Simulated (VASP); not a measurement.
# LiAu6 (Fm-3m) in VASP: further runs, part 2 of 2

VASP 6.6.1. The steps go on from the part before.

## Step 3: Single point, PBE (19.12 Å³/atom)

This run uses another cell than the first one, of 19.12 Å³/atom.

Input file INCAR:

```
ALGO     = Fast           # electronic algorithm
EDIFF    = 1E-6           # SCF threshold, eV
ENCUT    = 520            # plane-wave cutoff, eV
GGA      = PE             # functional
ISIF     = 2              # what is computed and relaxed
ISMEAR   = 0              # smearing method
LASPH    = T              # aspherical terms in the spheres
LCHARG   = T              # write CHGCAR
LELF     = T              # ELF
LREAL    = F              # projectors in reciprocal space
LVHAR    = T            
LWAVE    = F              # write WAVECAR
NBANDS   = 44             # bands
NELM     = 80             # most SCF steps
PREC     = Accurate       # precision mode
SIGMA    = 0.1            # smearing width, eV
```

Input file KPOINTS:

```
k-points
0
Gamma
  8 8 8
```

Input file POSCAR:

```
LiAu6
1.0
    0.0000000000      4.0596662926      4.0596662926
    4.0596662926      0.0000000000      4.0596662926
    4.0596662926      4.0596662926      0.0000000000
Li Au
1 6
Direct
    0.0000000000      0.0000000000      0.0000000000
    0.5000000000      0.5000000000      0.0000000000
    0.5000000000      0.0000000000      0.5000000000
    0.0000000000      0.0000000000      0.5000000000
    0.0000000000      0.5000000000      0.0000000000
    0.0000000000      0.5000000000      0.5000000000
    0.5000000000      0.0000000000      0.0000000000
```

Potentials or basis: VASP PAW PBE potentials, release 64 (Li_sv, Au).

Launch:

```
cat potpaw_PBE.64/Li_sv/POTCAR potpaw_PBE.64/Au/POTCAR > POTCAR
mpirun -np 1 vasp_std > vasp.out
```

OUTCAR:

```text
EDIFF = 1E-6
   ENCUT = 520
   GGA = PE
   ISIF = 2
   ISMEAR = 0
   LASPH = T
   LREAL = F
   NELM = 80
   PREC = Accurate

 ion  position               nearest neighbor table
   1  0.000  0.000  0.000-   4 2.87   5 2.87   7 2.87   3 2.87   4 2.87   6 2.87   2 2.87   5 2.87
                             6 2.87   2 2.87   3 2.87   7 2.87
   2  0.500  0.500  0.000-   5 2.87   7 2.87   3 2.87   6 2.87   1 2.87   3 2.87   7 2.87   1 2.87
                             5 2.87   6 2.87
   3  0.500  0.000  0.500-   4 2.87   7 2.87   1 2.87   2 2.87   7 2.87   2 2.87   6 2.87   1 2.87
                             4 2.87   6 2.87
   4  0.000  0.000  0.500-   1 2.87   3 2.87   6 2.87   1 2.87   5 2.87   7 2.87   5 2.87   6 2.87
                             3 2.87   7 2.87
   5  0.000  0.500  0.000-   1 2.87   2 2.87   6 2.87   4 2.87   6 2.87   1 2.87   4 2.87   7 2.87
                             2 2.87   7 2.87
   6  0.000  0.500  0.500-   4 2.87   5 2.87   1 2.87   2 2.87   5 2.87   1 2.87   3 2.87   4 2.87
                             2 2.87   3 2.87
   7  0.500  0.000  0.000-   1 2.87   2 2.87   3 2.87   3 2.87   4 2.87   2 2.87   5 2.87   1 2.87
                             4 2.87   5 2.87

  LATTYP: Found a face centered cubic cell.
 ALAT       =     8.1193325852

  Lattice vectors:

 A1 = (   0.0000000000,   4.0596662926,   4.0596662926)
 A2 = (   4.0596662926,   0.0000000000,   4.0596662926)
 A3 = (   4.0596662926,   4.0596662926,   0.0000000000)

Analysis of symmetry for initial positions (statically):
=====================================================================
 Subroutine PRICEL returns:
 Original cell was already a primitive cell.

 Routine SETGRP: Setting up the symmetry group for a
 face centered cubic supercell.

 Subroutine GETGRP returns: Found 48 space group operations
 (whereof 48 operations were pure point group operations)
 out of a pool of 48 trial point group operations.

The static configuration has the point symmetry O_h .

Analysis of symmetry for dynamics (positions and initial velocities):
=====================================================================
[... 142 lines left out ...]
  Fermi-wavevector in a.u.,A,eV,Ry     =   1.312777  2.480788 23.448045  1.723383
  Thomas-Fermi vector in A             =   2.443145
   LORBIT       =      0    0 simple, 1 ext, 2 COOP (PROOUT), +10 PAW based schemes
   GGA     = PE    functional components
   LHFCALC =     F    Hartree Fock is set to
   AEXX    =    0.0000 exact exchange contribution
   IVDW    =     0    specifies the selected vdW correction
   LEPSILON=     F    determine dielectric tensor
   LRPA    =     F    only Hartree local field effects (RPA)
 non-spin polarized calculation
 RMM-DIIS sequential band-by-band and
 Gauss-broadening in eV      SIGMA  =   0.10
  energy-cutoff  :      520.00
  volume of cell :      133.81
 maximum number of plane-waves:      3647
 NGX is ok and might be reduce to    48
   NGX = 21   NGY = 21   NGZ = 21

 number of electron      68.9999990 magnetization

 Free energy of the ion-electron system (eV)
  ---------------------------------------------------
  ext. energy  EPLUGINS =         0.00000000
  ---------------------------------------------------
  free energy    TOTEN  =       -22.48665397 eV

  energy without entropy =      -22.47748579  energy(sigma->0) =      -22.48206988

 E-fermi :   6.4532     XC(G=0): -11.2407

 val. band max:        6.4305388381   @ k =   0.3750   0.1250   0.0000
 cond. band min:       6.7198773008   @ k =   0.1250   0.1250   0.0000
 fundamental gap:      0.2893384627
 Fermi energy:         6.4532381303

 k-point     1 :       0.0000    0.0000    0.0000
  band No.  band energies     occupation
      1     -39.2675      2.00000
      2      -1.9273      2.00000
      3       0.2656      2.00000
      4       0.2656      2.00000
      5       0.2656      2.00000
      6       0.2942      2.00000
[... 1117 lines left out ...]
     43      13.8832      0.00000
     44      15.8458      0.00000

 [... further k-points ...]
[... 5 lines left out ...]
  --------------------------------------------------------------------------------------
  -------------------------------------------------------------------------------------
  Total       -2.6130790     -2.6130790     -2.6130790      0.0000000     -0.0000000     -0.0000000
  in kB      -31.2868702    -31.2868702    -31.2868702      0.0000000     -0.0000000     -0.0000000
  external PRESSURE =     -31.2868702 kB  Pullay stress =       0.0000000 kB

 VOLUME and BASIS-vectors are now :
 -----------------------------------------------------------------------------
  energy-cutoff  :      520.00
  volume of cell :      133.81
      direct lattice vectors                 reciprocal lattice vectors
     0.000000000  4.059666293  4.059666293    -0.123162833  0.123162833  0.123162833
     4.059666293  0.000000000  4.059666293     0.123162833 -0.123162833  0.123162833
     4.059666293  4.059666293  0.000000000     0.123162833  0.123162833 -0.123162833

 POSITION                                       TOTAL-FORCE (eV/Angst)
 -----------------------------------------------------------------------------------
      0.00000      0.00000      0.00000        -0.000000     -0.000000     -0.000000
      2.02983      2.02983      4.05967         0.000000     -0.000000     -0.000000
      2.02983      4.05967      2.02983        -0.000000      0.000000      0.000000
      2.02983      2.02983      0.00000         0.000000     -0.000000     -0.000000
      2.02983      0.00000      2.02983        -0.000000     -0.000000     -0.000000
      4.05967      2.02983      2.02983        -0.000000     -0.000000      0.000000
      0.00000      2.02983      2.02983        -0.000000      0.000000     -0.000000
 -----------------------------------------------------------------------------------
    total drift:                                0.000000      0.000000      0.000000

  FREE ENERGIE OF THE ION-ELECTRON SYSTEM (eV)
  ---------------------------------------------------
  free  energy   TOTEN  =       -22.4866539672 eV

  energy  without entropy=      -22.4774857861  energy(sigma->0) =      -22.48206988
```

Wall time 3.6 min (1 thread of AMD EPYC 9R45 (Zen 5), shared host); peak memory 0.35 GiB.

Results:

```
Free energy            : -22.4867 eV
Band gap on the k mesh : zero (an odd number of electrons rules out a gap without spin polarisation)
```

Caveat: the cutoff is under 1.25 times the usual one of these potentials, so pressure, stress and relaxed cells hold a basis-set (Pulay) error; spin-orbit coupling is left out, which moves the levels of the heavy elements.

## Step 4: Single point, PBE (19.67 Å³/atom)

This run uses another cell than the first one, of 19.67 Å³/atom.

Input file INCAR:

```
ALGO     = Fast           # electronic algorithm
EDIFF    = 1E-6           # SCF threshold, eV
ENCUT    = 520            # plane-wave cutoff, eV
GGA      = PE             # functional
ISIF     = 2              # what is computed and relaxed
ISMEAR   = 0              # smearing method
LASPH    = True           # aspherical terms in the spheres
LCHARG   = False          # write CHGCAR
LREAL    = False          # projectors in reciprocal space
LWAVE    = False          # write WAVECAR
NBANDS   = 44             # bands
NELM     = 80             # most SCF steps
PREC     = Accurate       # precision mode
SIGMA    = 0.1            # smearing width, eV
```

KPOINTS is that of step 3.

Edit POSCAR of step 3 so:

```diff
@@ -2,5 +2,5 @@
 1.0
-    0.0000000000      4.0596662926      4.0596662926
-    4.0596662926      0.0000000000      4.0596662926
-    4.0596662926      4.0596662926      0.0000000000
+    0.0000000000      4.0987039402      4.0987039402
+    4.0987039402      0.0000000000      4.0987039402
+    4.0987039402      4.0987039402      0.0000000000
 Li Au
```

Launch:

```
cat potpaw_PBE.64/Li_sv/POTCAR potpaw_PBE.64/Au/POTCAR > POTCAR
mpirun -np 1 vasp_std > vasp.out
```

It took 3.3 min on 1 thread of AMD EPYC 9R45 (Zen 5), shared host; peak memory 0.35 GiB.

Results (log left out):

* Free energy: -22.3834 eV
* Band gap on the k mesh: zero (an odd number of electrons rules out a gap without spin polarisation)

Levels at points of the mesh, in eV from the Fermi level:
```tsv
k point	band 30	band 31	band 32	band 33	band 34	band 35	band 36	band 37	band 38	band 39
(0.00, 0.00, 0.00)	-1.28	-1.28	-1.28	-0.39	0.39	0.39	0.39	2.56	2.56	2.56
(0.50, 0.00, 0.00)	-2.62	-2.62	-1.52	-1.47	1.21	1.21	1.44	1.63	1.63	1.96
(0.50, 0.50, 0.00)	-2.78	-2.54	-2.32	-2.19	-1.29	0.32	0.32	0.86	5.52	5.80
```

Caveat: the cutoff is under 1.25 times the usual one of these potentials, so pressure, stress and relaxed cells hold a basis-set (Pulay) error; spin-orbit coupling is left out, which moves the levels of the heavy elements.

## Step 5: Summary

| cell | gap on the mesh (eV) |
| --- | --- |
| a = 5.628 Å, angles 60.0°, 7 atoms | none |
| a = 5.741 Å, angles 60.0°, 7 atoms | none |
| a = 5.796 Å, angles 60.0°, 7 atoms | none |

Alike in all rows: task single point; level PBE; potentials or basis VASP PAW PBE potentials, release 64 (Li_sv, Au); no spin polarisation; k mesh 8 × 8 × 8; cutoff (eV) 520; smearing gaussian 0.1 eV.

Caveats: the cutoff is under 1.25 times the usual one of these potentials, so pressure, stress and relaxed cells hold a basis-set (Pulay) error; spin-orbit coupling is left out, which moves the levels of the heavy elements.

Absolute energies hang on the potentials; compare differences alone.
